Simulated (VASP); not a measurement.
# Zn3CdSe4 (P-43m) in VASP: single point with PBEsol

Aim: the single point of Zn3CdSe4 with PBEsol.

All numbers are computed with VASP 6.6.1; they aren't measurements. Logs are shortened: lines on timing, memory, paths and dates and some standing lists are left out, and cuts for length are marked.

**1. The cell of the first run**

The structure is cubic, space group P-43m (No. 215). The conventional cell has a = 5.745 Å, b = 5.745 Å, c = 5.745 Å, α = 90.00°, β = 90.00°, γ = 90.00°. Within 3.2 Å of Zn (site symmetry -42m) lie 4 Se at 2.45 Å. Cd (site symmetry -43m) has 4 Se at 2.60 Å within 3.4 Å. Within 3.2 Å of Se (site symmetry 3m) lie 3 Zn at 2.45 Å and 1 Cd at 2.60 Å.

**2. Single point, PBEsol**

Contents of INCAR:

```
  PREC = Accurate
  ENCUT = 520
  EDIFF = 1E-7
  ISMEAR = 0
  SIGMA = 0.02
  LREAL = F
  LASPH = T
  NELM = 60
  ALGO = Normal
  ISIF = 2
  LWAVE = F
  LCHARG = F
  GGA = PS
  NBANDS = 46
```

Contents of KPOINTS:

```
Automatic mesh
0
Gamma
  6 6 6
```

Contents of POSCAR:

```
Zn3CdSe4
1.0
    5.7452609763      0.0000000000      0.0000000000
    0.0000000000      5.7452609763      0.0000000000
    0.0000000000      0.0000000000      5.7452609763
Zn Cd Se
3 1 4
Direct
    0.0000000000      0.5000000000      0.5000000000
    0.5000000000      0.5000000000      0.0000000000
    0.5000000000      0.0000000000      0.5000000000
    0.0000000000      0.0000000000      0.0000000000
    0.7387146168      0.7387146168      0.2612853832
    0.7387146168      0.2612853832      0.7387146168
    0.2612853832      0.7387146168      0.7387146168
    0.2612853832      0.2612853832      0.2612853832
```

Potentials or basis: VASP PAW PBE potentials, release 64 (Zn, Cd, Se).

Run with:

```bash
$ cat potpaw_PBE.64/Zn/POTCAR potpaw_PBE.64/Cd/POTCAR potpaw_PBE.64/Se/POTCAR > POTCAR
$ mpirun -np 1 vasp_std > vasp.out
```

OUTCAR:

```text
PREC = Accurate
   ENCUT = 520
   EDIFF = 1E-7
   ISMEAR = 0
   LREAL = F
   LASPH = T
   NELM = 60
   ISIF = 2
   GGA = PS

 ion  position               nearest neighbor table
   1  0.000  0.500  0.500-   5 2.45   6 2.45   7 2.45   8 2.45
   2  0.500  0.500  0.000-   5 2.45   6 2.45   7 2.45   8 2.45
   3  0.500  0.000  0.500-   5 2.45   6 2.45   7 2.45   8 2.45
   4  0.000  0.000  0.000-   5 2.60   6 2.60   7 2.60   8 2.60
   5  0.739  0.739  0.261-   1 2.45   3 2.45   2 2.45   4 2.60
   6  0.739  0.261  0.739-   1 2.45   3 2.45   2 2.45   4 2.60
   7  0.261  0.739  0.739-   1 2.45   3 2.45   2 2.45   4 2.60
   8  0.261  0.261  0.261-   1 2.45   3 2.45   2 2.45   4 2.60

  LATTYP: Found a simple cubic cell.
 ALAT       =     5.7452609763

  Lattice vectors:

 A1 = (   5.7452609763,   0.0000000000,   0.0000000000)
 A2 = (   0.0000000000,   5.7452609763,   0.0000000000)
 A3 = (   0.0000000000,   0.0000000000,   5.7452609763)

Analysis of symmetry for initial positions (statically):
=====================================================================
 Subroutine PRICEL returns:
 Original cell was already a primitive cell.

 Routine SETGRP: Setting up the symmetry group for a
 simple cubic supercell.

 Subroutine GETGRP returns: Found 24 space group operations
 (whereof 24 operations were pure point group operations)
 out of a pool of 48 trial point group operations.

The static configuration has the point symmetry T_d .

Analysis of symmetry for dynamics (positions and initial velocities):
=====================================================================
 Subroutine PRICEL returns:
 Original cell was already a primitive cell.

 Routine SETGRP: Setting up the symmetry group for a
 simple cubic supercell.

 Subroutine GETGRP returns: Found 24 space group operations
 (whereof 24 operations were pure point group operations)
 out of a pool of 48 trial point group operations.

The dynamic configuration has the point symmetry T_d .

 Subroutine INISYM returns: Found 24 space group operations
 (whereof 24 operations are pure point group operations),
 and found     1 'primitive' translations

----------------------------------------------------------------------------------------

                                     Primitive cell

  volume of cell :     189.6397

  direct lattice vectors                    reciprocal lattice vectors
     5.745260976  0.000000000  0.000000000     0.174056497  0.000000000  0.000000000
     0.000000000  5.745260976  0.000000000     0.000000000  0.174056497  0.000000000
     0.000000000  0.000000000  5.745260976     0.000000000  0.000000000  0.174056497

  length of vectors
     5.745260976  5.745260976  5.745260976     0.174056497  0.174056497  0.174056497

  position of ions in fractional coordinates (direct lattice)
     0.000000000  0.500000000  0.500000000
     0.500000000  0.500000000  0.000000000
     0.500000000  0.000000000  0.500000000
     0.000000000  0.000000000  0.000000000
     0.738714617  0.738714617  0.261285383
     0.738714617  0.261285383  0.738714617
     0.261285383  0.738714617  0.738714617
     0.261285383  0.261285383  0.261285383

  ion indices of the primitive-cell ions
   primitive index   ion index
                 1           1
                 2           2
                 3           3
                 4           4
                 5           5
                 6           6
                 7           7
                 8           8

----------------------------------------------------------------------------------------

 KPOINTS: Automatic mesh

Automatic generation of k-mesh.
 Grid dimensions read from file:
 generate k-points for:    6    6    6

 Generating k-lattice:

  Cartesian coordinates                     Fractional coordinates (reciprocal lattice)
     0.029009416  0.000000000  0.000000000     0.166666667  0.000000000  0.000000000
     0.000000000  0.029009416  0.000000000     0.000000000  0.166666667  0.000000000
     0.000000000  0.000000000  0.029009416     0.000000000  0.000000000  0.166666667

  Length of vectors
     0.029009416  0.029009416  0.029009416

  Shift w.r.t. Gamma in fractional coordinates (k-lattice)
     0.000000000  0.000000000  0.000000000

 Subroutine IBZKPT returns following result:
 ===========================================

 Found     20 irreducible k-points:

 Following reciprocal coordinates:
            Coordinates               Weight
  0.000000  0.000000  0.000000      1.000000
  0.166667  0.000000  0.000000      6.000000
  0.333333  0.000000  0.000000      6.000000
  0.500000  0.000000  0.000000      3.000000
  0.166667  0.166667  0.000000     12.000000
  0.333333  0.166667  0.000000     24.000000
[... 12 lines left out ...]
  0.500000  0.500000  0.333333      6.000000
  0.500000  0.500000  0.500000      1.000000
   k-points           NKPTS =     20   k-points in BZ     NKDIM =     20   number of bands    NBANDS=     46
   number of dos      NEDOS =    301   number of ions     NIONS =      8
   total plane-waves  NPLWV = 110592
   dimension x,y,z NGX =    48 NGY =   48 NGZ =   48
   dimension x,y,z NGXF=    96 NGYF=   96 NGZF=   96
   ions per type =               3   1   4
   NGX,Y,Z   is equivalent  to a cutoff of  13.89, 13.89, 13.89 a.u.
   NGXF,Y,Z  is equivalent  to a cutoff of  27.78, 27.78, 27.78 a.u.
 SYSTEM =  unknown system
   PREC   = accura    normal or accurate (medium, high low for compatibility)
   ISTART =      0    job   : 0-new  1-cont  2-samecut
   ICHARG =      2    charge: 1-file 2-atom 10-const
   ISPIN  =      1    spin polarized calculation?
   LNONCOLLINEAR =      F non collinear calculations
   LSORBIT =      F    spin-orbit coupling
   LASPH  =      T    aspherical Exc in radial PAW
   ENCUT  =  520.0 eV  38.22 Ry    6.18 a.u.  10.68 10.68 10.68*2*pi/ulx,y,z
   NELM   =     60;   NELMIN=  2; NELMDL= -5     # of ELM steps
   EDIFF  = 0.1E-06   stopping-criterion for ELM
   LREAL  =      F    real-space projection
   EDIFFG = 0.1E-05   stopping-criterion for IOM
   NSW    =      0    number of steps for IOM
   IBRION =     -1    ionic relax: 0-MD 1-quasi-New 2-CG
   NFREE  =      0    steps in history (QN), initial steepest desc. (CG)
   ISIF   =      2    stress and relaxation
   ISYM   =      2    0-nonsym 1-usesym 2-fastsym
   POTIM  = 0.5000    time-step for ionic-motion
   TEBEG  =    0.0;   TEEND  =   0.0 temperature during run
   PSTRESS=    0.0 pullay stress
   NELECT =      72.0000    total number of electrons
   NUPDOWN=      -1.0000    fix difference up-down
   EMIN   =  10.00;   EMAX   =-10.00  energy-range for DOS
   EFERMI =   0.00;   METHOD = LEGACY
   ISMEAR =     0;   SIGMA  =   0.02  broadening in eV -4-tet -1-fermi 0-gaus
   EFERMI_NEDOS =   21; number of points for ismear=-14 and -15
   IALGO  =     38    algorithm
   IMIX   =      4    mixing-type and parameters
     AMIX     =   0.40;   BMIX     =  1.00
     AMIX_MAG =   1.60;   BMIX_MAG =  1.00
  volume/ion in A,a.u.               =      23.70       159.97
  Fermi-wavevector in a.u.,A,eV,Ry     =   1.185430  2.240138 19.119508  1.405244
  Thomas-Fermi vector in A             =   2.321624
   LORBIT       =      0    0 simple, 1 ext, 2 COOP (PROOUT), +10 PAW based schemes
   GGA     = PS    functional components
   LHFCALC =     F    Hartree Fock is set to
   AEXX    =    0.0000 exact exchange contribution
   IVDW    =     0    specifies the selected vdW correction
   LEPSILON=     F    determine dielectric tensor
   LRPA    =     F    only Hartree local field effects (RPA)
 non-spin polarized calculation
 Gauss-broadening in eV      SIGMA  =   0.02
  energy-cutoff  :      520.00
  volume of cell :      189.64
 maximum number of plane-waves:      5137
 NGX is ok and might be reduce to    48
   NGX = 21   NGY = 21   NGZ = 21

 number of electron      71.9999958 magnetization

 Free energy of the ion-electron system (eV)
  ---------------------------------------------------
  ext. energy  EPLUGINS =         0.00000000
  ---------------------------------------------------
  free energy    TOTEN  =       -26.40256217 eV

  energy without entropy =      -26.40256217  energy(sigma->0) =      -26.40256217

 E-fermi :   1.5218     XC(G=0):  -9.4857

 val. band max:        1.4210912895   @ k =   0.0000   0.0000   0.0000
 cond. band min:       2.4057831997   @ k =   0.0000   0.0000   0.0000
 fundamental gap:      0.9846919102
 Fermi energy:         1.5218179121

 k-point     1 :       0.0000    0.0000    0.0000
  band No.  band energies     occupation
      1     -11.7730      2.00000
      2     -10.8180      2.00000
      3     -10.8180      2.00000
      4     -10.8180      2.00000
      5      -6.2886      2.00000
      6      -6.2886      2.00000
[... 38 lines left out ...]
     45       7.2276      0.00000
     46       7.2276      0.00000

 k-point     2 :       0.1667    0.0000    0.0000
  band No.  band energies     occupation
      1     -11.7185      2.00000
      2     -10.8881      2.00000
      3     -10.8174      2.00000
      4     -10.8174      2.00000
      5      -6.3210      2.00000
      6      -6.2867      2.00000
[... 38 lines left out ...]
     45       7.5265      0.00000
     46       7.5265      0.00000

 k-point     3 :       0.3333    0.0000    0.0000
  band No.  band energies     occupation
      1     -11.5679      2.00000
      2     -11.0696      2.00000
      3     -10.8164      2.00000
      4     -10.8164      2.00000
      5      -6.3698      2.00000
      6      -6.2830      2.00000
[... 822 lines left out ...]
     45       7.7919      0.00000
     46       7.9445      0.00000

 k-point    20 :       0.5000    0.5000    0.5000
  band No.  band energies     occupation
      1     -11.0727      2.00000
      2     -11.0727      2.00000
      3     -11.0727      2.00000
      4     -11.0167      2.00000
      5      -6.2865      2.00000
      6      -6.2865      2.00000
[... 38 lines left out ...]
     45       7.8171      0.00000
     46       7.8171      0.00000

------------------------ aborting loop because EDIFF is reached ----------------------------------------

  FORCE on cell =-STRESS in cart. coord.  units (eV):
  Direction    XX          YY          ZZ          XY          YZ          ZX
  --------------------------------------------------------------------------------------
  -------------------------------------------------------------------------------------
  Total        0.3468267      0.3468267      0.3468267      0.0000000     -0.0000000     -0.0000000
  in kB        2.9301770      2.9301770      2.9301770      0.0000000     -0.0000000     -0.0000000
  external PRESSURE =       2.9301770 kB  Pullay stress =       0.0000000 kB

 VOLUME and BASIS-vectors are now :
 -----------------------------------------------------------------------------
  energy-cutoff  :      520.00
  volume of cell :      189.64
      direct lattice vectors                 reciprocal lattice vectors
     5.745260976  0.000000000  0.000000000     0.174056497  0.000000000  0.000000000
     0.000000000  5.745260976  0.000000000     0.000000000  0.174056497  0.000000000
     0.000000000  0.000000000  5.745260976     0.000000000  0.000000000  0.174056497

 POSITION                                       TOTAL-FORCE (eV/Angst)
 -----------------------------------------------------------------------------------
      0.00000      2.87263      2.87263         0.000000      0.000000     -0.000000
      2.87263      2.87263      0.00000         0.000000      0.000000     -0.000000
      2.87263      0.00000      2.87263         0.000000      0.000000     -0.000000
      0.00000      0.00000      0.00000         0.000000      0.000000     -0.000000
      4.24411      4.24411      1.50115        -0.010231     -0.010231      0.010231
      4.24411      1.50115      4.24411        -0.010231      0.010231     -0.010231
      1.50115      4.24411      4.24411         0.010231     -0.010231     -0.010231
      1.50115      1.50115      1.50115         0.010231      0.010231      0.010231
 -----------------------------------------------------------------------------------
    total drift:                               -0.000000     -0.000000      0.000000

  FREE ENERGIE OF THE ION-ELECTRON SYSTEM (eV)
  ---------------------------------------------------
  free  energy   TOTEN  =       -26.4025621699 eV

  energy  without entropy=      -26.4025621699  energy(sigma->0) =      -26.40256217
```

It took 5.2 min on 1 thread of Intel Xeon 8259CL, shared host; peak memory 0.41 GiB.

Results:

* Free energy: -26.4026 eV
* Pressure: 0.3 GPa
* Largest force: 0.018 eV/Å
* Band gap on the k mesh: 0.98 eV, direct

Forces on the atoms (eV/Å):
```
Zn   0.000  0.000  0.000
Zn   0.000  0.000  0.000
Zn   0.000  0.000  0.000
Cd   0.000  0.000  0.000
Se  -0.010 -0.010  0.010
Se  -0.010  0.010 -0.010
Se   0.010 -0.010 -0.010
Se   0.010  0.010  0.010
```

Caveat: the PAW data sets were made with another functional, which shifts forces and pressure a little.
